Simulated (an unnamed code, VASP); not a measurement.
**EuMn2P2: VASP beside the unnamed code**

One calculation is typed for both programs; each brings its own data sets and cutoff. How far apart do they land? The cell is taken from a series of VASP runs on this material, whose earlier steps may have relaxed, scaled or displaced it; both programs get it as it stands. Other levels of theory on this material are compared in a session of their own.

Program: the unnamed code. Level of theory: plane waves, with VASP 6.6.1 beside it; band structure at r2SCAN, DFT+U. Results are calculated unless marked as measured.

## 1. Set-up

It takes space group P-3m1 (No. 164, trigonal). The conventional cell has a = 4.136 Å, b = 4.136 Å, c = 7.005 Å, α = 90.00°, β = 90.00°, γ = 120.00°. Eu has 6 P at 3.08 Å nearest. Nearest to Mn lie 4 P at 2.37 to 2.50 Å. Nearest to P lie 4 Mn at 2.37 to 2.50 Å and 3 Eu at 3.08 Å. Farther neighbours are not listed.

Coordinates:

```cif
data_structure
_symmetry_space_group_name_H-M 'P-3m1'
_symmetry_Int_Tables_number 164
_cell_length_a 4.1360
_cell_length_b 4.1360
_cell_length_c 7.0050
_cell_angle_alpha 90.000
_cell_angle_beta 90.000
_cell_angle_gamma 120.000
_cell_volume 103.78
loop_
_atom_site_label
_atom_site_type_symbol
_atom_site_symmetry_multiplicity
_atom_site_Wyckoff_symbol
_atom_site_fract_x
_atom_site_fract_y
_atom_site_fract_z
_atom_site_occupancy
Eu1 Eu 1 a 0.00000 0.00000 0.00000 1
Mn1 Mn 2 d 0.33333 0.66667 0.38322 1
P1 P 2 d 0.33333 0.66667 0.72148 1
```

## 2. VASP: band structure, r2SCAN, DFT+U

With cell and atoms fixed, the geometry can't cause a difference; cores, projectors, grids and the points listed under the comparison can.

Lines of VASP's logs that name or quote its potential files are left out.

INCAR reads:

```
SYSTEM = EuMn2P2
PREC = Accurate
ENCUT = 400
EDIFF = 1E-06
NELM = 150
ISMEAR = 0
SIGMA = 0.03
LREAL = .FALSE.
ALGO = Normal
METAGGA = R2SCAN
LASPH = .TRUE.
NBANDS = 44
ISPIN = 2
MAGMOM = 7 -4 4 0 0
LDAU = .TRUE.
LDAUTYPE = 2
LDAUL = 3 2 -1
LDAUU = 3 1.9 0
LDAUJ = 0 0 0
LDAUPRINT = 1
LMAXMIX = 6
AMIX = 0.2
BMIX = 1E-04
AMIX_MAG = 0.8
BMIX_MAG = 1E-04
LORBIT = 11
LWAVE = .FALSE.
LCHARG = .FALSE.
KPAR = 4
```

POSCAR reads:

```
EuMn2P2
1.0
    4.1359999697      0.0000000000      0.0000000000
   -2.0679999848      3.5818810438      0.0000000000
    0.0000000000      0.0000000000      7.0050000000
Eu Mn P
1 2 2
Direct
    0.0000000000      0.0000000000      0.0000000000
    0.3333333333      0.6666666667      0.3832237100
    0.6666666667      0.3333333333      0.6167762900
    0.3333333333      0.6666666667      0.7214808000
    0.6666666667      0.3333333333      0.2785192000
```

KPOINTS reads:

```
Automatic mesh
0
Gamma
6 6 4
0 0 0
```

KPOINTS_OPT reads:

```
Line mode
8
Line-mode
Reciprocal
  0.00000000   0.00000000   0.00000000 GAMMA
  0.50000000   0.00000000   0.00000000 M

  0.50000000   0.00000000   0.00000000 M
  0.33333333   0.33333333   0.00000000 K

  0.33333333   0.33333333   0.00000000 K
  0.00000000   0.00000000   0.00000000 GAMMA

  0.00000000   0.00000000   0.00000000 GAMMA
  0.00000000   0.00000000   0.50000000 A

  0.00000000   0.00000000   0.50000000 A
  0.50000000   0.00000000   0.50000000 L

  0.50000000   0.00000000   0.50000000 L
  0.33333333   0.33333333   0.50000000 H

  0.33333333   0.33333333   0.50000000 H
  0.00000000   0.00000000   0.50000000 A

  0.50000000   0.00000000   0.50000000 L
  0.50000000   0.00000000   0.00000000 M

  0.33333333   0.33333333   0.00000000 K
  0.33333333   0.33333333   0.50000000 H
```

The projector-augmented-wave data sets are Eu, Mn_pv and P (PBE family, release 64).

The run is started by

```
mpirun -np 4 vasp_std
```

Numbers of over 12 decimals in the logs are rounded to 6 here.

The program printed:

```text
[banner, memory and clock lines left out]
running    4 mpi-ranks, on    1 nodes
 distrk:  each k-point on    1 cores,    4 groups
 distr:  one band on    1 cores,    1 groups

 POSCAR found type information on POSCAR EuMnP
 POSCAR found :  3 types and       5 ions
|                                                                             |
|               ----> ADVICE to this user running VASP <----                  |
|                                                                             |
|     You enforced a specific xc type in the INCAR file but a different       |
|     [... a line on the potential file left out ...]
|     I HOPE YOU KNOW WHAT YOU ARE DOING!                                     |
|                                                                             |

 LDA part: xc-table for (None), standard interpolation
 POSCAR, INCAR and KPOINTS ok, starting setup
 FFT: planning ... GRIDC
 FFT: planning ... GRID_SOFT
 FFT: planning ... GRID
 WAVECAR not read
 entering main loop
       N       E                     dE             d eps       ncg     rms          rms(c)
DAV:   1     0.386263294348E+03    0.38626E+03   -0.22153E+04  6504   0.320E+03
DAV:   2    -0.373984161363E+02   -0.42366E+03   -0.38361E+03  5648   0.561E+02
DAV:   3    -0.915172698728E+02   -0.54119E+02   -0.51992E+02  5440   0.139E+02
DAV:   4    -0.976151068122E+02   -0.60978E+01   -0.60175E+01  7796   0.385E+01
DAV:   5    -0.984403266756E+02   -0.82522E+00   -0.82329E+00  7984   0.128E+01    0.692E+01
DAV:   6    -0.899805864511E+02    0.84597E+01   -0.37873E+01  6720   0.660E+01    0.392E+01
DAV:   7    -0.899670409082E+02    0.13546E-01   -0.48579E+00  6976   0.174E+01    0.236E+01
DAV:   8    -0.902740207243E+02   -0.30698E+00   -0.11234E+00  7248   0.109E+01    0.172E+01
DAV:   9    -0.902473053045E+02    0.26715E-01   -0.26431E-01  7256   0.352E+00    0.130E+01
DAV:  10    -0.902218843386E+02    0.25421E-01   -0.23997E-01  6864   0.399E+00    0.531E+00
DAV:  11    -0.902356747871E+02   -0.13790E-01   -0.78684E-02  6740   0.243E+00    0.304E+00
DAV:  12    -0.902332639418E+02    0.24108E-02   -0.17268E-02  7024   0.130E+00    0.126E+00
DAV:  13    -0.902300907138E+02    0.31732E-02   -0.53332E-03  7176   0.407E-01    0.744E-01
DAV:  14    -0.902284863504E+02    0.16044E-02   -0.57840E-03  6844   0.538E-01    0.343E-01
DAV:  15    -0.902287245560E+02   -0.23821E-03   -0.65910E-04  6192   0.143E-01    0.245E-01
DAV:  16    -0.902288185850E+02   -0.94029E-04   -0.10089E-04  7664   0.599E-02    0.169E-01
DAV:  17    -0.902288272281E+02   -0.86430E-05   -0.24744E-05  7080   0.338E-02    0.739E-02
DAV:  18    -0.902288250080E+02    0.22201E-05   -0.15226E-05  7308   0.311E-02    0.172E-02
DAV:  19    -0.902288206290E+02    0.43790E-05   -0.17959E-06  4264   0.811E-03    0.826E-03
DAV:  20    -0.902288198628E+02    0.76624E-06   -0.47955E-07  3200   0.655E-03
   1 F= -.90228820E+02 E0= -.90228737E+02  d E =-.166566E-03  mag=     7.0000
 Start KPOINTS_OPT (optional k-point list driver)
k-point batch [1-24\72]
       N       E                     dE             ncg
DAV:   1    -0.367007936669E+04   -0.26911E+05     6408
DAV:   2    -0.140205909170E+05   -0.10351E+05     5724
DAV:   3    -0.151602505073E+05   -0.11397E+04     5916
DAV:   4    -0.152427281565E+05   -0.82478E+02     7612
DAV:   5    -0.152495709778E+05   -0.68428E+01     7860
DAV:   6    -0.152502162385E+05   -0.64526E+00     7416
DAV:   7    -0.152502752212E+05   -0.58983E-01     7160
DAV:   8    -0.152502858309E+05   -0.10610E-01     6748
DAV:   9    -0.152502882182E+05   -0.23874E-02     6840
DAV:  10    -0.152502886869E+05   -0.46871E-03     5268
DAV:  11    -0.152502888082E+05   -0.12130E-03     4732
DAV:  12    -0.152502888450E+05   -0.36762E-04     4460
DAV:  13    -0.152502888558E+05   -0.10773E-04     3884
DAV:  14    -0.152502888584E+05   -0.26072E-05     3396
DAV:  15    -0.152502888590E+05   -0.65892E-06     3176
[...]
k-point batch [49-72\72]
       N       E                     dE             ncg
DAV:   1    -0.379806490902E+04   -0.34542E+05     6388
DAV:   2    -0.140752282610E+05   -0.10277E+05     5740
DAV:   3    -0.152061824173E+05   -0.11310E+04     5736
DAV:   4    -0.152889383325E+05   -0.82756E+02     7688
DAV:   5    -0.152957888602E+05   -0.68505E+01     7792
DAV:   6    -0.152964823615E+05   -0.69350E+00     7560
DAV:   7    -0.152965345998E+05   -0.52238E-01     7244
DAV:   8    -0.152965438270E+05   -0.92273E-02     6920
DAV:   9    -0.152965456747E+05   -0.18477E-02     6888
DAV:  10    -0.152965460886E+05   -0.41384E-03     5456
DAV:  11    -0.152965461962E+05   -0.10765E-03     4952
DAV:  12    -0.152965462313E+05   -0.35115E-04     4408
DAV:  13    -0.152965462407E+05   -0.93613E-05     3752
DAV:  14    -0.152965462442E+05   -0.34786E-05     3528
DAV:  15    -0.152965462449E+05   -0.78000E-06     3208
```

Hardware: 4 MPI ranks of AMD EPYC 7R43 (Zen 3), shared host.

Parts of OUTCAR (step 2):

```text
ion  position               nearest neighbor table
   1  0.000  0.000  0.000-   4 3.08   5 3.08   4 3.08   5 3.08   5 3.08   4 3.08
   2  0.333  0.667  0.383-   4 2.37   5 2.50   5 2.50   5 2.50   3 2.89   3 2.89   3 2.89
   3  0.667  0.333  0.617-   5 2.37   4 2.50   4 2.50   4 2.50   2 2.89   2 2.89   2 2.89
   4  0.333  0.667  0.721-   2 2.37   3 2.50   3 2.50   3 2.50   1 3.08   1 3.08   1 3.08
   5  0.667  0.333  0.279-   3 2.37   2 2.50   2 2.50   2 2.50   1 3.08   1 3.08   1 3.08

  LATTYP: Found a hexagonal cell.
 ALAT       =     4.1359999697
 C/A-ratio  =     1.6936653896

 Subroutine GETGRP returns: Found 12 space group operations
 (whereof 12 operations were pure point group operations)

The static configuration has the point symmetry D_3d.

 Found     24 irreducible k-points:

   k-points           NKPTS =     24   k-points in BZ     NKDIM =     24   number of bands    NBANDS=     44

   dimension x,y,z NGX =    28 NGY =   28 NGZ =   48
   dimension x,y,z NGXF=    56 NGYF=   56 NGZF=   96

   ENCUT  =  400.0 eV  29.40 Ry    5.42 a.u.   6.74  6.74 11.42*2*pi/ulx,y,z

   NELECT =      53.0000    total number of electrons

 k-points in reciprocal lattice and weights: Automatic mesh
   0.00000000  0.00000000  0.00000000       0.007
   0.16666667  0.00000000  0.00000000       0.042
   0.33333333  0.00000000  0.00000000       0.042
   0.50000000 -0.00000000  0.00000000       0.021
   0.16666667  0.16666667  0.00000000       0.042
   0.33333333  0.16666667  0.00000000       0.083
   0.33333333  0.33333333  0.00000000       0.014
   0.00000000  0.00000000  0.25000000       0.014
   0.16666667  0.00000000  0.25000000       0.042
[...]
0.33333333  0.16666667  0.50000000       0.083
   0.33333333  0.33333333  0.50000000       0.014

atom =   1  type =  1  l = 3

 onsite density matrix

spin component  1

  0.9671  0.0000 -0.0000 -0.0014 -0.0000  0.0000 -0.0000
  0.0000  0.9614  0.0000 -0.0000 -0.0033 -0.0000  0.0000
 -0.0000  0.0000  0.9683  0.0000  0.0000 -0.0033  0.0000
 -0.0014 -0.0000  0.0000  0.9714  0.0000 -0.0000 -0.0000
 -0.0000 -0.0033  0.0000  0.0000  0.9683 -0.0000 -0.0000
  0.0000 -0.0000 -0.0033 -0.0000 -0.0000  0.9614 -0.0000
 -0.0000  0.0000  0.0000 -0.0000 -0.0000 -0.0000  0.9729

spin component  2

  0.0010  0.0000 -0.0000 -0.0008 -0.0000  0.0000  0.0000
  0.0000  0.0022 -0.0000 -0.0000  0.0005  0.0000 -0.0000
 -0.0000 -0.0000  0.0012 -0.0000  0.0000  0.0005  0.0000
 -0.0008 -0.0000 -0.0000  0.0010 -0.0000 -0.0000 -0.0000
 -0.0000  0.0005  0.0000 -0.0000  0.0012  0.0000 -0.0000
  0.0000  0.0000  0.0005 -0.0000  0.0000  0.0022  0.0000
  0.0000 -0.0000  0.0000 -0.0000 -0.0000  0.0000  0.0006

 occupancies and eigenvectors

  o =  0.0002  v =  0.0000  0.0000  0.0000  0.0000  0.0000  0.0000  0.0000  0.7217  0.0000  0.0000  0.6922  0.0000  0.0000  0.0000      0.0000  0.0000  0.0000  0.0000  0.0000  0.0000  0.0000  0.0000  0.0000  0.0000  0.0000  0.0000  0.0000  0.0000
  o =  0.0006  v =  0.0000  0.0000  0.0000  0.0000  0.0000  0.0000  0.0000  0.0000  0.0000  0.0000 -0.0000 -0.0000 -0.0000 -1.0000      0.0000  0.0000  0.0000  0.0000  0.0000  0.0000  0.0000  0.0000  0.0000  0.0000  0.0000  0.0000  0.0000  0.0000
  o =  0.0009  v =  0.0000  0.0000  0.0000  0.0000  0.0000  0.0000  0.0000  0.0000 -0.2457 -0.7197 -0.0000  0.5708  0.3098 -0.0000      0.0000  0.0000  0.0000  0.0000  0.0000  0.0000  0.0000  0.0000  0.0000  0.0000  0.0000  0.0000  0.0000  0.0000
  o =  0.0009  v =  0.0000  0.0000  0.0000  0.0000  0.0000  0.0000  0.0000 -0.0000  0.3098 -0.5708  0.0000 -0.7197  0.2457 -0.0000      0.0000  0.0000  0.0000  0.0000  0.0000  0.0000  0.0000  0.0000  0.0000  0.0000  0.0000  0.0000  0.0000  0.0000
  o =  0.0018  v =  0.0000  0.0000  0.0000  0.0000  0.0000  0.0000  0.0000  0.6922 -0.0000 -0.0000 -0.7217 -0.0000 -0.0000  0.0000      0.0000  0.0000  0.0000  0.0000  0.0000  0.0000  0.0000  0.0000  0.0000  0.0000  0.0000  0.0000  0.0000  0.0000
  o =  0.0024  v =  0.0000  0.0000  0.0000  0.0000  0.0000  0.0000  0.0000 -0.0000 -0.5705  0.3098  0.0000 -0.2455  0.7199  0.0000      0.0000  0.0000  0.0000  0.0000  0.0000  0.0000  0.0000  0.0000  0.0000  0.0000  0.0000  0.0000  0.0000  0.0000
[...]
o =  0.0467  v =  0.0000  0.0000  0.0000  0.0000  0.0000  0.6819 -0.3070  0.0000 -0.3893  0.5378      0.0000  0.0000  0.0000  0.0000  0.0000  0.0000  0.0000  0.0000  0.0000  0.0000
  o =  0.0934  v =  0.0000  0.0000  0.0000  0.0000  0.0000 -0.3074  0.6814 -0.0000 -0.5384  0.3890      0.0000  0.0000  0.0000  0.0000  0.0000  0.0000  0.0000  0.0000  0.0000  0.0000
  o =  0.0934  v =  0.0000  0.0000  0.0000  0.0000  0.0000  0.3890  0.5384  0.0000  0.6814  0.3074      0.0000  0.0000  0.0000  0.0000  0.0000  0.0000  0.0000  0.0000  0.0000  0.0000
  o =  0.1170  v =  0.0000  0.0000  0.0000  0.0000  0.0000 -0.0000 -0.0000  1.0000 -0.0000 -0.0000      0.0000  0.0000  0.0000  0.0000  0.0000  0.0000  0.0000  0.0000  0.0000  0.0000
  o =  0.8982  v =  0.1599  0.7580  0.0000 -0.5991 -0.2022  0.0000  0.0000  0.0000  0.0000  0.0000      0.0000  0.0000  0.0000  0.0000  0.0000  0.0000  0.0000  0.0000  0.0000  0.0000
  o =  0.8982  v = -0.2022  0.5991 -0.0000  0.7580 -0.1599  0.0000  0.0000  0.0000  0.0000  0.0000      0.0000  0.0000  0.0000  0.0000  0.0000  0.0000  0.0000  0.0000  0.0000  0.0000
  o =  0.8999  v =  0.0000  0.0000  1.0000  0.0000  0.0000  0.0000  0.0000  0.0000  0.0000  0.0000      0.0000  0.0000  0.0000  0.0000  0.0000  0.0000  0.0000  0.0000  0.0000  0.0000
  o =  0.9160  v =  0.5993 -0.2022 -0.0000  0.1599 -0.7579  0.0000  0.0000  0.0000  0.0000  0.0000      0.0000  0.0000  0.0000  0.0000  0.0000  0.0000  0.0000  0.0000  0.0000  0.0000
  o =  0.9160  v = -0.7579 -0.1599  0.0000 -0.2022 -0.5993  0.0000  0.0000  0.0000  0.0000  0.0000      0.0000  0.0000  0.0000  0.0000  0.0000  0.0000  0.0000  0.0000  0.0000  0.0000

 average (electrostatic) potential at core
       1 -42.3281       2 -75.0749       3 -75.1508       4 -85.5276       5 -85.4777

 E-fermi :   5.4714

 spin component 1
 k-point     1 :       0.0000    0.0000    0.0000
  band No.  band energies     occupation
    ...
     24       4.7947      1.00000
     25       4.8652      1.00000
     26       4.8652      1.00000
     27       4.9165      1.00000
     28       5.0560      1.00000
     29       5.5245      0.00613
     30       5.5246      0.00613
     31       6.9790      0.00000
     32       7.0294      0.00000
     33       7.0295      0.00000
    ...

 k-point     2 :       0.1667    0.0000    0.0000
  band No.  band energies     occupation
    ...
     26       4.8656      1.00000
     27       4.9136      1.00000
     28       4.9529      1.00000
     29       5.1130      1.00000
     30       5.1859      1.00000
     31       6.2497      0.00000
     32       7.2144      0.00000
     33       7.4855      0.00000
     34       8.0583      0.00000
     35       8.3638      0.00000
    ...

 k-point     3 :       0.3333    0.0000    0.0000
  band No.  band energies     occupation
    ...
     26       4.8623      1.00000
     27       4.8949      1.00000
     28       4.9127      1.00000
     29       4.9761      1.00000
     30       5.0055      1.00000
     31       5.6587      0.00000
     32       7.3981      0.00000
     33       7.6069      0.00000
     34       7.7838      0.00000
     35       8.1457      0.00000
    ...

 k-point     4 :       0.5000   -0.0000    0.0000
  band No.  band energies     occupation
    ...
     27       4.8889      1.00000
     28       4.9057      1.00000
     29       4.9503      1.00000
     30       4.9999      1.00000
     31       5.4625      0.66258
     32       7.2149      0.00000
     33       7.4869      0.00000
     34       7.8121      0.00000
     35       7.9693      0.00000
     36       8.6027      0.00000
    ...

 k-point     5 :       0.1667    0.1667    0.0000
  band No.  band energies     occupation
    ...
     26       4.8757      1.00000
     27       4.8988      1.00000
     28       4.9096      1.00000
     29       4.9471      1.00000
     30       5.0411      1.00000
     31       6.0686      0.00000
     32       7.3466      0.00000
     33       7.5282      0.00000
     34       7.8179      0.00000
     35       8.1638      0.00000
    ...

 k-point     6 :       0.3333    0.1667    0.0000
  band No.  band energies     occupation
    ...
     26       4.8641      1.00000
     27       4.8850      1.00000
     28       4.9027      1.00000
     29       4.9214      1.00000
     30       4.9565      1.00000
     31       6.0342      0.00000
     32       7.2078      0.00000
     33       7.4849      0.00000
     34       7.7280      0.00000
     35       8.1061      0.00000
    ...

  Total        1.2383959      1.2383959      2.4224196      0.0000000      0.0000000      0.0000000
  in kB       19.1192236     19.1192236     37.3990125      0.0000000      0.0000000      0.0000000
  external PRESSURE =      25.2124866 kB  Pullay stress =       0.0000000 kB

  energy-cutoff  :      400.00
  volume of cell :      103.78
      direct lattice vectors                 reciprocal lattice vectors
     4.135999970  0.000000000  0.000000000     0.241779499  0.139591459  0.000000000
    -2.067999985  3.581881044  0.000000000     0.000000000  0.279182918  0.000000000
     0.000000000  0.000000000  7.005000000     0.000000000  0.000000000  0.142755175

 POSITION                                       TOTAL-FORCE (eV/Angst)
 -----------------------------------------------------------------------------------
      0.00000      0.00000      0.00000         0.000000     -0.000000      0.074171
     -0.00000      2.38792      2.68448        -0.000000     -0.000000     -0.643712
      2.06800      1.19396      4.32052        -0.000000      0.000000      0.525004
     -0.00000      2.38792      5.05397         0.000000     -0.000000      1.054831
      2.06800      1.19396      1.95103         0.000000     -0.000000     -1.010294
 -----------------------------------------------------------------------------------
    total drift:                                0.000001     -0.000000      0.001039

  FREE ENERGIE OF THE ION-ELECTRON SYSTEM (eV)
  ---------------------------------------------------
  free  energy   TOTEN  =       -90.2288198628 eV

  energy  without entropy=      -90.2286532971  energy(sigma->0) =      -90.22873658

 total charge
# of ion       s       p       d       f       tot
--------------------------------------------------
    1        2.039   5.806   0.268   6.772  14.885
    2        0.312   6.270   4.906   0.000  11.489
    3        0.314   6.269   4.905   0.000  11.488
    4        1.005   1.588   0.000   0.000   2.593
    5        1.005   1.586   0.000   0.000   2.591
--------------------------------------------------
tot          4.675  21.519  10.080   6.772  43.046

 magnetization (x)
# of ion       s       p       d       f       tot
--------------------------------------------------
    1       -0.024  -0.188   0.060   6.754   6.602
    2       -0.052  -0.071  -4.130   0.000  -4.254
    3        0.049   0.067   4.124   0.000   4.240
    4       -0.004  -0.041   0.000   0.000  -0.046
    5       -0.007  -0.009   0.000   0.000  -0.016
--------------------------------------------------
tot         -0.040  -0.241   0.054   6.754   6.527

[... 6 further parts left out ...]
```

The run ends at a pressure of 2.52 GPa, with forces up to 1.1 eV/Å.

(Part 1 of 2 ends here.)

[Lines on the potential files, build, host, timing and source positions are cut from VASP's logs without a mark.]

[Logs are printed without paths, hosts, clocks, repeated set-up lines and the standing remarks that a program may print on its own settings, such as how far it seeks lower states.]

[Hosts, paths, dates, database ids (printed as entryN), source tags and the programs' standing remarks are cut or masked in the printed files.]
